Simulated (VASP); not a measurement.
# Dynamics of SnPHO3 at finite temperature, part 2 of 6

Wanted: temperature, pressure and structure of SnPHO3 along a short trajectory. The start is a cell from a database of measured crystal structures.

VASP 6.6.1; RPBE; plane waves and PAW (Sn, P, O, H).

So far. Step 2 (Relax the host): The run used up its steps with a largest force of 0.07 eV/Å at its last finished step, so it is continued. Step 3 (Going on with the relaxation): The run used up its steps with a largest force of 0.04 eV/Å at its last finished step, short of the threshold. The session accepts it under a looser, picked bar, without proof that a minimum is near.

### 4. Relax the host again, on a new basis

The volume changed by more than 5 %, so the plane waves of the start no longer fit; a second relaxation removes that error.

File INCAR:

```
SYSTEM = SnPHO3
PREC = Normal
ENCUT = 520
EDIFF = 1E-05
NELM = 120
ISMEAR = 0
SIGMA = 0.1
LREAL = Auto
ALGO = Fast
GGA = RP
NBANDS = 40
LORBIT = 11
LWAVE = .FALSE.
LCHARG = .FALSE.
KPAR = 4
LASPH = .TRUE.
IBRION = 2
NSW = 30
ISIF = 3
EDIFFG = -0.03
POTIM = 0.4
```

File POSCAR:

```
SnPHO3
1.0
    3.7054952568     -6.9395926022      0.1578865843
    3.7054952568      6.9395926022      0.1578865843
   -2.3388997241      0.0000000000      4.3510797654
Sn P O H
2 2 6 2
Direct
    0.9924866807      0.2838398202      0.6318327067
    0.2838398202      0.9924866807      0.1318327067
    0.3455809755      0.6366236652      0.3775204169
    0.6366236652      0.3455809755      0.8775204169
    0.2028853809      0.5912060216      0.5692443092
    0.5912060216      0.2028853809      0.0692443092
    0.4209157103      0.8496910139      0.3226352167
    0.8496910139      0.4209157103      0.8226352167
    0.2362777741      0.4296153724      0.0901400760
    0.4296153724      0.2362777741      0.5901400760
    0.5449565733      0.6852010119      0.5517572744
    0.6852010119      0.5449565733      0.0517572744
```

File KPOINTS:

```
Automatic mesh
0
Gamma
3 3 4
0 0 0
```

The projector-augmented-wave data sets are Sn, P, O and H (PBE family, release 64).

The run is started by

```sh
mpirun -np 4 vasp_std
```

The log of the run:

```text
[... set-up lines as in an earlier step ...]
 entering main loop
       N       E                     dE             d eps       ncg     rms          rms(c)
DAV:   1     0.385351861916E+03    0.38535E+03   -0.25767E+04  1120   0.120E+03
DAV:   2    -0.391349511228E+02   -0.42449E+03   -0.41091E+03  1440   0.269E+02
DAV:   3    -0.800804267799E+02   -0.40945E+02   -0.40593E+02  1344   0.913E+01
DAV:   4    -0.808634762165E+02   -0.78305E+00   -0.78076E+00  1480   0.132E+01
DAV:   5    -0.808775475062E+02   -0.14071E-01   -0.14065E-01  1400   0.170E+00    0.302E+01
RMM:   6    -0.705123711027E+02    0.10365E+02   -0.35717E+01  1120   0.253E+01    0.137E+01
RMM:   7    -0.706081473912E+02   -0.95776E-01   -0.38623E+00  1134   0.733E+00    0.632E+00
RMM:   8    -0.705362547022E+02    0.71893E-01   -0.58481E-01  1121   0.392E+00    0.946E-01
RMM:   9    -0.705533491864E+02   -0.17094E-01   -0.17059E-01  1181   0.156E+00    0.440E-01
RMM:  10    -0.705615058689E+02   -0.81567E-02   -0.46311E-02  1157   0.852E-01    0.279E-01
RMM:  11    -0.705615484304E+02   -0.42561E-04   -0.86538E-03  1170   0.423E-01    0.995E-02
RMM:  12    -0.705615662504E+02   -0.17820E-04   -0.29221E-03  1129   0.247E-01    0.327E-02
RMM:  13    -0.705616452003E+02   -0.78950E-04   -0.67413E-04  1276   0.103E-01    0.248E-02
RMM:  14    -0.705616438350E+02    0.13653E-05   -0.10809E-04  1118   0.439E-02    0.120E-02
RMM:  15    -0.705616456222E+02   -0.17872E-05   -0.17958E-05   766   0.192E-02
   1 F= -.70561646E+02 E0= -.70561646E+02  d E =-.705616E+02
 curvature:   0.00 expect dE= 0.000E+00 dE for cont linesearch  0.000E+00
 trial: gam= 0.00000 g(F)=  0.276E-03 g(S)=  0.767E-03 ort = 0.000E+00 (trialstep = 0.100E+01)
 search vector abs. value=  0.104E-02
 bond charge predicted
       N       E                     dE             d eps       ncg     rms          rms(c)
DAV:   1    -0.705643143771E+02   -0.26705E-02   -0.64519E-02  1440   0.145E+00    0.344E-01
RMM:   2    -0.705624607768E+02    0.18536E-02   -0.54654E-03  1120   0.354E-01    0.999E-02
RMM:   3    -0.705624187657E+02    0.42011E-04   -0.88602E-04  1129   0.136E-01    0.348E-02
RMM:   4    -0.705623902046E+02    0.28561E-04   -0.13458E-04  1135   0.522E-02    0.137E-02
RMM:   5    -0.705623911312E+02   -0.92654E-06   -0.45224E-05   893   0.250E-02
   2 F= -.70562391E+02 E0= -.70562391E+02  d E =-.745509E-03
[... from here on, the cycles between the ionic steps are left out ...]
   3 F= -.70562597E+02 E0= -.70562597E+02  d E =-.950945E-03
   4 F= -.70562862E+02 E0= -.70562862E+02  d E =-.265183E-03
   5 F= -.70563606E+02 E0= -.70563606E+02  d E =-.100966E-02
   6 F= -.70564892E+02 E0= -.70564892E+02  d E =-.229525E-02
   7 F= -.70566674E+02 E0= -.70566674E+02  d E =-.407767E-02
   8 F= -.70567294E+02 E0= -.70567294E+02  d E =-.469744E-02
   9 F= -.70567535E+02 E0= -.70567535E+02  d E =-.493851E-02
  10 F= -.70568133E+02 E0= -.70568133E+02  d E =-.597532E-03
  11 F= -.70569813E+02 E0= -.70569813E+02  d E =-.227772E-02
  12 F= -.70572635E+02 E0= -.70572635E+02  d E =-.510007E-02
  13 F= -.70576689E+02 E0= -.70576689E+02  d E =-.915381E-02
  14 F= -.70577930E+02 E0= -.70577930E+02  d E =-.103945E-01
  15 F= -.70578672E+02 E0= -.70578672E+02  d E =-.111371E-01
  16 F= -.70580705E+02 E0= -.70580705E+02  d E =-.203300E-02
  17 F= -.70582986E+02 E0= -.70582986E+02  d E =-.431398E-02
  18 F= -.70585695E+02 E0= -.70585695E+02  d E =-.702295E-02
  19 F= -.70583489E+02 E0= -.70583489E+02  d E =-.481658E-02
  20 F= -.70586112E+02 E0= -.70586112E+02  d E =-.743977E-02
  21 F= -.70587770E+02 E0= -.70587770E+02  d E =-.165827E-02
  22 F= -.70589703E+02 E0= -.70589703E+02  d E =-.359092E-02
  23 F= -.70590652E+02 E0= -.70590652E+02  d E =-.949435E-03
  24 F= -.70591662E+02 E0= -.70591662E+02  d E =-.195910E-02
  25 F= -.70592231E+02 E0= -.70592231E+02  d E =-.569313E-03
  26 F= -.70592231E+02 E0= -.70592231E+02  d E =-.568712E-03
 curvature:  -1.34 expect dE=-0.659E-03 dE for cont linesearch -0.176E-08
 trial: gam= 0.17742 g(F)=  0.436E-03 g(S)=  0.546E-04 ort =-0.373E-05 (trialstep = 0.539E+00)
 search vector abs. value=  0.823E-03
 bond charge predicted
       N       E                     dE             d eps       ncg     rms          rms(c)
DAV:   1    -0.705924574484E+02   -0.22681E-03   -0.28076E-02  1232   0.931E-01    0.771E-02
RMM:   2    -0.705924350548E+02    0.22394E-04   -0.70390E-04  1120   0.139E-01    0.248E-02
RMM:   3    -0.705924295878E+02    0.54670E-05   -0.77219E-05  1121   0.471E-02
  27 F= -.70592430E+02 E0= -.70592430E+02  d E =-.198949E-03
 trial-energy change:   -0.000199  1 .order   -0.000203   -0.000264   -0.000141
 step:   1.1572(harm=  1.1572)  dis= 0.00221  next Energy=   -70.592514 (dE=-0.284E-03)
 reached required accuracy - stopping structural energy minimisation
```

Wall time 7 min (4 MPI ranks of Intel Xeon Platinum 8175M at 2.50GHz (Skylake/Cascade Lake), shared host); peak memory 1.3 GiB; 28 min of CPU time.

OUTCAR, selected parts (step 4):

```text
  LATTYP: Found a base centered monoclinic cell.
 ALAT       =     7.4177148157
 B/A-ratio  =     1.8710863857
 C/A-ratio  =     0.6659562013
 COS(beta)  =    -0.4355483039

 Found     14 irreducible k-points:

   ENCUT  =  520.0 eV  38.22 Ry    6.18 a.u.  14.63 14.63  9.18*2*pi/ulx,y,z

   NELECT =      56.0000    total number of electrons

 E-fermi :  -0.4098

 k-point     1 :       0.0000    0.0000    0.0000
  band No.  band energies     occupation
    ...
     24      -2.2544      2.00000
     25      -2.0496      2.00000
     26      -1.7565      2.00000
     27      -1.2688      2.00000
     28      -0.9196      2.00000
     29       3.5760      0.00000
     30       4.0490      0.00000
     31       4.4542      0.00000
     32       4.7220      0.00000
     33       4.8380      0.00000
    ...

 k-point     2 :       0.3333    0.0000    0.0000
  band No.  band energies     occupation
    ...
     24      -2.2336      2.00000
     25      -2.0117      2.00000
     26      -1.8414      2.00000
     27      -1.2120      2.00000
     28      -0.9585      2.00000
     29       3.6812      0.00000
     30       4.0421      0.00000
     31       4.3534      0.00000
     32       4.6475      0.00000
     33       4.9602      0.00000
    ...

  Total       -0.0648811     -0.0365836      0.1013880      0.0000000      0.0000000      0.0519610
  in kB       -0.4153448     -0.2341946      0.6490478      0.0000000      0.0000000      0.3326349
  external PRESSURE =      -0.0001638 kB  Pullay stress =       0.0000000 kB

  energy-cutoff  :      520.00
  volume of cell :      250.28
      direct lattice vectors                 reciprocal lattice vectors
     3.724112573 -7.243742736  0.261718669     0.129715915 -0.069025091  0.064662294
     3.724112573  7.243742736  0.261718669     0.129715915  0.069025091  0.064662294
    -2.234129722  0.000000000  4.481780068    -0.015149818  0.000000000  0.215573573

 POSITION                                       TOTAL-FORCE (eV/Angst)
 -----------------------------------------------------------------------------------
      3.35111     -5.07337      3.30298        -0.014798     -0.003746     -0.021558
      4.46818      5.07337      1.06209        -0.014798      0.003746     -0.021558
      2.81265      2.14562      1.92497         0.004418      0.005573      0.003755
      1.69558     -2.14562      4.16586         0.004418     -0.005573      0.003755
      1.68601      2.80752      2.76209        -0.003936      0.014916      0.002092
      2.80308     -2.80752      0.52120        -0.003936     -0.014916      0.002092
      4.03003      3.08406      1.77440         0.018750      0.006544      0.007343
      2.91296     -3.08406      4.01529         0.018750     -0.006544      0.007343
      2.29761      1.53810      0.59700        -0.009041      0.004694      0.008652
      1.18054     -1.53810      2.83789        -0.009041     -0.004694      0.008652
      3.30221      1.04861      2.66401         0.004607     -0.013090     -0.000284
      4.41927     -1.04861      0.42312         0.004607      0.013090     -0.000284
 -----------------------------------------------------------------------------------
    total drift:                               -0.006419     -0.000000     -0.040963

  FREE ENERGIE OF THE ION-ELECTRON SYSTEM (eV)
  ---------------------------------------------------
  free  energy   TOTEN  =       -70.5924295878 eV

  energy  without entropy=      -70.5924295878  energy(sigma->0) =      -70.59242959

 reached required accuracy - stopping structural energy minimisation

 total charge
# of ion       s       p       d       tot
------------------------------------------
    1        1.572   1.005   0.216   2.792
    2        1.572   1.005   0.216   2.792
    3        0.931   1.492   0.000   2.423
    4        0.931   1.492   0.000   2.423
    5        1.578   3.558   0.000   5.136
    6        1.578   3.558   0.000   5.136
    7        1.575   3.573   0.000   5.148
    8        1.575   3.573   0.000   5.148
    9        1.576   3.566   0.000   5.142
   10        1.576   3.566   0.000   5.142
   11        0.608   0.023   0.000   0.631
   12        0.608   0.023   0.000   0.631
--------------------------------------------------
tot         15.682  26.432   0.431  42.545

[... 4 parts as in an earlier step ...]

[... 7 further parts left out ...]
```

CONTCAR:

```
SnPHO3
   1.00000000000000
     3.7241125731490548   -7.2437427363488709    0.2617186694313772
     3.7241125731490548    7.2437427363488709    0.2617186694313772
    -2.2341297216743627    0.0000000000000000    4.4817800683725952
  Sn              P               O               H
     2     2     6     2
Direct
     0.9984606976039144    0.2980808940346863    0.6612670747860240
     0.2980808940346863    0.9984606976039144    0.1612670747860240
     0.3412167004608324    0.6374205309319693    0.3723622011977971
     0.6374205309319693    0.3412167004608324    0.8723622011977969
     0.2035165681406632    0.5910950996140295    0.5698902493696443
     0.5910950996140295    0.2035165681406632    0.0698902493696443
     0.4246175451967856    0.8503731020894062    0.3214596328710693
     0.8503731020894062    0.4246175451967856    0.8214596328710692
     0.2304715049340594    0.4428069760790331    0.0938886201736424
     0.4428069760790331    0.2304715049340594    0.5938886201736422
     0.5282295257663282    0.6729908551482898    0.5242622215018263
     0.6729908551482898    0.5282295257663282    0.0242622215018262
```

The gap is read on the k-mesh alone, so it is an upper bound where the band edges lie off the mesh. The PAW data sets were made with PBE, which is usual practice but a small mismatch for other functionals. After so large a change of volume the plane waves of the start cell no longer fit, so the final stress carries a basis-set error. The data set Sn keeps the semicore shell frozen, which is cheaper and a little less accurate. The run keeps the 2 symmetry operations of its start, so it cannot find a distortion of lower symmetry.

Relaxation path (22 of 27):

```
step  energy less that of the first step (eV)  largest force (eV/Å)  pressure (GPa)  volume (Å³)
   1                                   0.0000                0.0386            0.16       228.90
   2                                  -0.0007                0.0846            0.02       229.42
   3                                  -0.0010                0.1451           -0.10       229.85
   5                                  -0.0020                0.1222           -0.13       230.28
   6                                  -0.0032                0.1034           -0.17       230.94
   7                                  -0.0050                0.1408           -0.28       232.25
   8                                  -0.0056                0.3119           -0.39       234.89
  10                                  -0.0065                0.2039           -0.30       233.92
  11                                  -0.0082                0.1828           -0.30       234.52
  12                                  -0.0110                0.1871           -0.29       235.71
  13                                  -0.0150                0.1951           -0.16       238.10
  15                                  -0.0170                0.2746           -0.03       240.81
  16                                  -0.0191                0.2300           -0.07       241.64
  17                                  -0.0213                0.1701           -0.10       242.82
  18                                  -0.0240                0.1793           -0.08       245.18
  20                                  -0.0245                0.2434           -0.08       246.35
  21                                  -0.0261                0.1611           -0.06       246.90
  22                                  -0.0281                0.1200           -0.03       248.53
  23                                  -0.0290                0.0813           -0.03       248.91
  25                                  -0.0306                0.0467            0.03       250.19
  26                                  -0.0306                0.0472            0.02       250.19
  27                                  -0.0308                0.0264            0.00       250.28
```

```
     cell as run  before   after  change
           a (Å)   7.869   8.149  +3.6 %
           b (Å)   7.869   8.149  +3.6 %
           c (Å)   4.940   5.008  +1.4 %
           α (°)  101.85  100.09  -1.7 %
           β (°)  101.85  100.09  -1.7 %
           γ (°)  123.76  125.47  +1.4 %
volume (Å³/atom)   19.07   20.86  +9.3 %
```

The atoms that moved most (Å, as changes of fractional coordinates times the final cell):

```
atom      dx      dy      dz  length
 Sn2   0.010  -0.060   0.137   0.150
 Sn1   0.010   0.060   0.137   0.150
 H11  -0.046   0.033  -0.131   0.143
 H12  -0.046  -0.033  -0.131   0.143
 O10   0.019  -0.138   0.019   0.140
  O9   0.019   0.138   0.019   0.140
  P4  -0.002  -0.037  -0.024   0.044
  P3  -0.002   0.037  -0.024   0.044
```

Final coordinates:

```cif
data_structure
_symmetry_space_group_name_H-M 'P 1'
_symmetry_Int_Tables_number 1
_cell_length_a 8.1492
_cell_length_b 8.1492
_cell_length_c 5.0078
_cell_angle_alpha 100.087
_cell_angle_beta 100.087
_cell_angle_gamma 125.468
_cell_volume 250.28
loop_
_atom_site_label
_atom_site_type_symbol
_atom_site_fract_x
_atom_site_fract_y
_atom_site_fract_z
_atom_site_occupancy
Sn1 Sn 0.99846 0.29808 0.66127 1
Sn2 Sn 0.29808 0.99846 0.16127 1
P3 P 0.34122 0.63742 0.37236 1
P4 P 0.63742 0.34122 0.87236 1
O5 O 0.20352 0.59110 0.56989 1
O6 O 0.59110 0.20352 0.06989 1
O7 O 0.42462 0.85037 0.32146 1
O8 O 0.85037 0.42462 0.82146 1
O9 O 0.23047 0.44281 0.09389 1
O10 O 0.44281 0.23047 0.59389 1
H11 H 0.52823 0.67299 0.52426 1
H12 H 0.67299 0.52823 0.02426 1
```

A gap read on the k-mesh alone can miss the band edges.

This step gave:

```
electronic cycles              : 169
electrons                      : 56
free energy (TOTEN)            : -70.5924 eV
Fermi energy                   : -0.4098 eV
metallic                       : no
gap on the k-mesh              : 4.422 eV
least direct gap on the k-mesh : 4.496 eV
```

The run ended after 27 ionic steps, 0.031 eV below its first step, once forces and stress met EDIFFG = -0.03.

[end of part 2 of 6]

[Lines on the potential files, build, host, timing and source positions are cut from VASP's logs without a mark.]

[Logs are printed without paths, hosts, clocks, repeated set-up lines and the standing remarks that a program may print on its own settings, such as how far it seeks lower states.]

[Hosts, paths, dates, database ids (printed as entryN), source tags and the programs' standing remarks are cut or masked in the printed files.]

[Runs that stopped without an error message from VASP are left out.]
